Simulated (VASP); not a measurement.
# Sr2Ir (Fm-3m) in VASP: further runs

Runs on Sr2Ir. Level: PBEsol+D3(BJ). Tasks: single point.

All numbers are computed with VASP 6.6.1; they aren't measurements. Logs are shortened: lines on timing, memory, paths and dates and some standing lists are left out, and cuts for length are marked.

### 1 The cell of the first run

The structure is cubic, space group Fm-3m (No. 225). The conventional cell has a = 7.016 Å, b = 7.016 Å, c = 7.016 Å, α = 90.00°, β = 90.00°, γ = 90.00°. Within 4.0 Å of Sr (site symmetry -43m) lie 4 Ir at 3.04 Å and 6 Sr at 3.51 Å. Within 4.0 Å of Ir (site symmetry m-3m) lie 8 Sr at 3.04 Å.

### 2 Single point, PBEsol+D3(BJ)

INCAR

```
SYSTEM = Sr2Ir
  PREC = Accurate
  ENCUT = 500
  EDIFF = 1E-6
  ISMEAR = -1
  SIGMA = 0.05
  LREAL = .False.
  LASPH = .True.
  NELM = 120
  ALGO = Normal
  ISIF = 2
  LWAVE = .False.
  LCHARG = .True.
  GGA = PS
  IVDW = 12
  LELF = .True.
  LVHAR = .True.
  NBANDS = 22
  GGA_COMPAT = .False.
```

KPOINTS

```
regular mesh
0
Gamma
  4 4 4
  0 0 0
```

POSCAR

```
Sr2Ir
1.0
    0.0000000000      3.5080459468      3.5080459468
    3.5080459468      0.0000000000      3.5080459468
    3.5080459468      3.5080459468      0.0000000000
Sr Ir
2 1
Direct
    0.7500000000      0.7500000000      0.7500000000
    0.2500000000      0.2500000000      0.2500000000
    0.0000000000      0.0000000000      0.0000000000
```

Potentials or basis: VASP PAW PBE potentials, release 64 (Sr_sv, Ir).

On the command line:

```
$ cat potpaw_PBE.64/Sr_sv/POTCAR potpaw_PBE.64/Ir/POTCAR > POTCAR
$ mpirun -np 1 vasp_std > vasp.out
```

OUTCAR:

```text
SYSTEM = Sr2Ir
   PREC = Accurate
   ENCUT = 500
   EDIFF = 1E-6
   ISMEAR = -1
   LREAL = .False.
   LASPH = .True.
   NELM = 120
   ISIF = 2
   GGA = PS
   IVDW = 12
 IVDW          = 12

 ion  position               nearest neighbor table
   1  0.750  0.750  0.750-   3 3.04   3 3.04   3 3.04   3 3.04   2 3.51   2 3.51   2 3.51   2 3.51
                             2 3.51   2 3.51
   2  0.250  0.250  0.250-   3 3.04   3 3.04   3 3.04   3 3.04   1 3.51   1 3.51   1 3.51   1 3.51
                             1 3.51   1 3.51
   3  0.000  0.000  0.000-   1 3.04   1 3.04   1 3.04   1 3.04   2 3.04   2 3.04   2 3.04   2 3.04

  LATTYP: Found a face centered cubic cell.
 ALAT       =     7.0160918936

  Lattice vectors:

 A1 = (   0.0000000000,   3.5080459468,   3.5080459468)
 A2 = (   3.5080459468,   0.0000000000,   3.5080459468)
 A3 = (   3.5080459468,   3.5080459468,   0.0000000000)

Analysis of symmetry for initial positions (statically):
=====================================================================
 Subroutine PRICEL returns:
 Original cell was already a primitive cell.

 Routine SETGRP: Setting up the symmetry group for a
 face centered cubic supercell.

 Subroutine GETGRP returns: Found 48 space group operations
 (whereof 48 operations were pure point group operations)
 out of a pool of 48 trial point group operations.

The static configuration has the point symmetry O_h .

Analysis of symmetry for dynamics (positions and initial velocities):
=====================================================================
 Subroutine PRICEL returns:
 Original cell was already a primitive cell.

 Routine SETGRP: Setting up the symmetry group for a
 face centered cubic supercell.

 Subroutine GETGRP returns: Found 48 space group operations
 (whereof 48 operations were pure point group operations)
 out of a pool of 48 trial point group operations.

The dynamic configuration has the point symmetry O_h .

 Subroutine INISYM returns: Found 48 space group operations
 (whereof 48 operations are pure point group operations),
 and found     1 'primitive' translations

----------------------------------------------------------------------------------------

                                     Primitive cell

  volume of cell :      86.3427

  direct lattice vectors                    reciprocal lattice vectors
     0.000000000  3.508045947  3.508045947    -0.142529490  0.142529490  0.142529490
     3.508045947  0.000000000  3.508045947     0.142529490 -0.142529490  0.142529490
[... 68 lines left out ...]
   ENCUT  =  500.0 eV  36.75 Ry    6.06 a.u.   9.05  9.05  9.05*2*pi/ulx,y,z
   NELM   =    120;   NELMIN=  2; NELMDL= -5     # of ELM steps
   EDIFF  = 0.1E-05   stopping-criterion for ELM
   LREAL  =      F    real-space projection
   EDIFFG = 0.1E-04   stopping-criterion for IOM
   NSW    =      0    number of steps for IOM
   IBRION =     -1    ionic relax: 0-MD 1-quasi-New 2-CG
   NFREE  =      0    steps in history (QN), initial steepest desc. (CG)
   ISIF   =      2    stress and relaxation
   ISYM   =      2    0-nonsym 1-usesym 2-fastsym
   POTIM  = 0.5000    time-step for ionic-motion
   TEBEG  =    0.0;   TEEND  =   0.0 temperature during run
   PSTRESS=    0.0 pullay stress
   NELECT =      29.0000    total number of electrons
   NUPDOWN=      -1.0000    fix difference up-down
   EMIN   =  10.00;   EMAX   =-10.00  energy-range for DOS
   EFERMI =   0.00;   METHOD = LEGACY
   ISMEAR =    -1;   SIGMA  =   0.05  broadening in eV -4-tet -1-fermi 0-gaus
   EFERMI_NEDOS =   21; number of points for ismear=-14 and -15
   IALGO  =     38    algorithm
   IMIX   =      4    mixing-type and parameters
     AMIX     =   0.40;   BMIX     =  1.00
     AMIX_MAG =   1.60;   BMIX_MAG =  1.00
  volume/ion in A,a.u.               =      28.78       194.22
  Fermi-wavevector in a.u.,A,eV,Ry     =   1.137974  2.150458 17.619329  1.294984
  Thomas-Fermi vector in A             =   2.274678
   LORBIT       =      0    0 simple, 1 ext, 2 COOP (PROOUT), +10 PAW based schemes
   GGA     = PS    functional components
   LHFCALC =     F    Hartree Fock is set to
   AEXX    =    0.0000 exact exchange contribution
   IVDW    =    12    specifies the selected vdW correction
   LEPSILON=     F    determine dielectric tensor
   LRPA    =     F    only Hartree local field effects (RPA)
 non-spin polarized calculation
  energy-cutoff  :      500.00
  volume of cell :       86.34
 maximum number of plane-waves:      2209
   NGX = 19   NGY = 19   NGZ = 19

 number of electron      29.0000000 magnetization

 Free energy of the ion-electron system (eV)
  ---------------------------------------------------
  ext. energy  EPLUGINS =         0.00000000
  ---------------------------------------------------
  free energy    TOTEN  =       -13.55094356 eV

  energy without entropy =      -13.51808729  energy(sigma->0) =      -13.53451542

 E-fermi :   3.1959     XC(G=0):  -9.6560

 val. band max:        3.1622220463   @ k =   0.5000   0.2500   0.0000
 cond. band min:       3.2186625208   @ k =   0.2500   0.0000   0.0000
 fundamental gap:      0.0564404745
 Fermi energy:         3.1958523430

 k-point     1 :       0.0000    0.0000    0.0000
  band No.  band energies     occupation
      1     -31.6114      2.00000
      2     -31.4319      2.00000
      3     -13.9386      2.00000
      4     -13.9386      2.00000
      5     -13.9386      2.00000
      6     -13.3990      2.00000
[... 189 lines left out ...]
     21       8.1104      0.00000
     22       8.6276      0.00000

------------------------ aborting loop because EDIFF is reached ----------------------------------------

 Edisp (eV)   -1.22857

 E8    (eV) :    -0.9138

  FORCE on cell =-STRESS in cart. coord.  units (eV):
  Direction    XX          YY          ZZ          XY          YZ          ZX
  --------------------------------------------------------------------------------------
  -------------------------------------------------------------------------------------
  Total       0.00962     0.00962     0.00962     0.00000     0.00000    -0.00000
  in kB       0.17855     0.17855     0.17855     0.00000     0.00000    -0.00000
  external pressure =        0.18 kB  Pullay stress =        0.00 kB

 VOLUME and BASIS-vectors are now :
 -----------------------------------------------------------------------------
  energy-cutoff  :      500.00
  volume of cell :       86.34
      direct lattice vectors                 reciprocal lattice vectors
     0.000000000  3.508045947  3.508045947    -0.142529490  0.142529490  0.142529490
     3.508045947  0.000000000  3.508045947     0.142529490 -0.142529490  0.142529490
     3.508045947  3.508045947  0.000000000     0.142529490  0.142529490 -0.142529490

 POSITION                                       TOTAL-FORCE (eV/Angst)
 -----------------------------------------------------------------------------------
      5.26207      5.26207      5.26207         0.000000      0.000000      0.000000
      1.75402      1.75402      1.75402        -0.000000      0.000000     -0.000000
      0.00000      0.00000      0.00000         0.000000     -0.000000      0.000000
 -----------------------------------------------------------------------------------
    total drift:                                0.000000      0.000000      0.000000

  FREE ENERGIE OF THE ION-ELECTRON SYSTEM (eV)
  ---------------------------------------------------
  free  energy   TOTEN  =       -14.7795170214 eV

  energy  without entropy=      -14.7466607514  energy(sigma->0) =      -14.76308889
```

Wall time 41 s (1 thread of AMD EPYC 7R43 (Zen 3), shared host); peak memory 0.18 GiB.

What came out:

| Property | Result |
| --- | --- |
| Free energy | -14.7795 eV |
| Pressure | 0.0 GPa |
| Band gap on the k mesh | zero (an odd number of electrons rules out a gap without spin polarisation) |
| Dispersion energy per atom | -0.410 eV |

Levels at points of the mesh, in eV from the Fermi level:
```csv
k point,band 10,band 11,band 12,band 13,band 14,band 15,band 16,band 17,band 18,band 19
"(0.00, 0.00, 0.00)",-1.89,-1.89,-1.08,-1.08,-1.08,0.55,0.55,0.55,3.39,3.39
"(0.50, 0.00, 0.00)",-1.56,-1.54,-1.54,-1.29,-1.29,-0.70,1.97,1.97,3.78,4.18
"(0.50, 0.50, 0.00)",-1.95,-1.65,-1.35,-1.35,-1.10,-0.83,2.21,2.22,3.19,3.19
```

Caveat: the k points lie up to 0.39 Å⁻¹ apart, too coarse for converged energies and pressures of a metal; three body term missing; the PAW data sets were made with another functional, which shifts forces and pressure a little; spin-orbit coupling is left out, which moves the levels of the heavy elements.

### 3 Single point, PBEsol+D3(BJ)

This run uses another cell than the first one, of 31.42 Å³/atom.

INCAR

```
SYSTEM = Sr2Ir
PREC = Accurate
ENCUT = 500
EDIFF = 1E-6
ISMEAR = -1
SIGMA = 0.05
LREAL = .False.
LASPH = .True.
NELM = 120
ALGO = Normal
ISIF = 2
LWAVE = .False.
LCHARG = .True.
GGA = PS
IVDW = 12
LELF = .True.
LVHAR = .True.
NBANDS = 22
GGA_COMPAT = .False.
```

KPOINTS is that of step 2.

POSCAR

```
Sr2Ir
1.0
    0.0000000000      3.6122280000      3.6122280000
    3.6122280000      0.0000000000      3.6122280000
    3.6122280000      3.6122280000      0.0000000000
Sr Ir
2 1
Direct
    0.7500000000      0.7500000000      0.7500000000
    0.2500000000      0.2500000000      0.2500000000
    0.0000000000      0.0000000000      0.0000000000
```

Potentials or basis: VASP PAW PBE potentials, release 64 (Sr_sv, Ir).

On the command line:

```
$ cat potpaw_PBE.64/Sr_sv/POTCAR potpaw_PBE.64/Ir/POTCAR > POTCAR
$ mpirun -np 1 vasp_std > vasp.out
```

It took 43 s on 1 thread of AMD EPYC 7R43 (Zen 3), shared host; peak memory 0.21 GiB.

The run converged. Its results:

```yaml
Free_energy: -14.6880 eV
Pressure: -3.5 GPa
Band_gap_on_the_k_mesh: zero (an odd number of electrons rules out a gap without spin polarisation)
Dispersion_energy_per_atom: -0.374 eV
```

Levels at points of the mesh, in eV from the Fermi level:
```tsv
k point	band 12	band 13	band 14	band 15	band 16	band 17
(0.00, 0.00, 0.00)	-0.96	-0.96	-0.96	0.70	0.70	0.70
(0.50, 0.00, 0.00)	-1.29	-1.12	-1.12	-0.71	1.90	1.90
(0.50, 0.50, 0.00)	-1.14	-1.14	-0.90	-0.82	2.12	2.29
```

Caveat: the k points lie up to 0.38 Å⁻¹ apart, too coarse for converged energies and pressures of a metal; three body term missing; the PAW data sets were made with another functional, which shifts forces and pressure a little; spin-orbit coupling is left out, which moves the levels of the heavy elements.
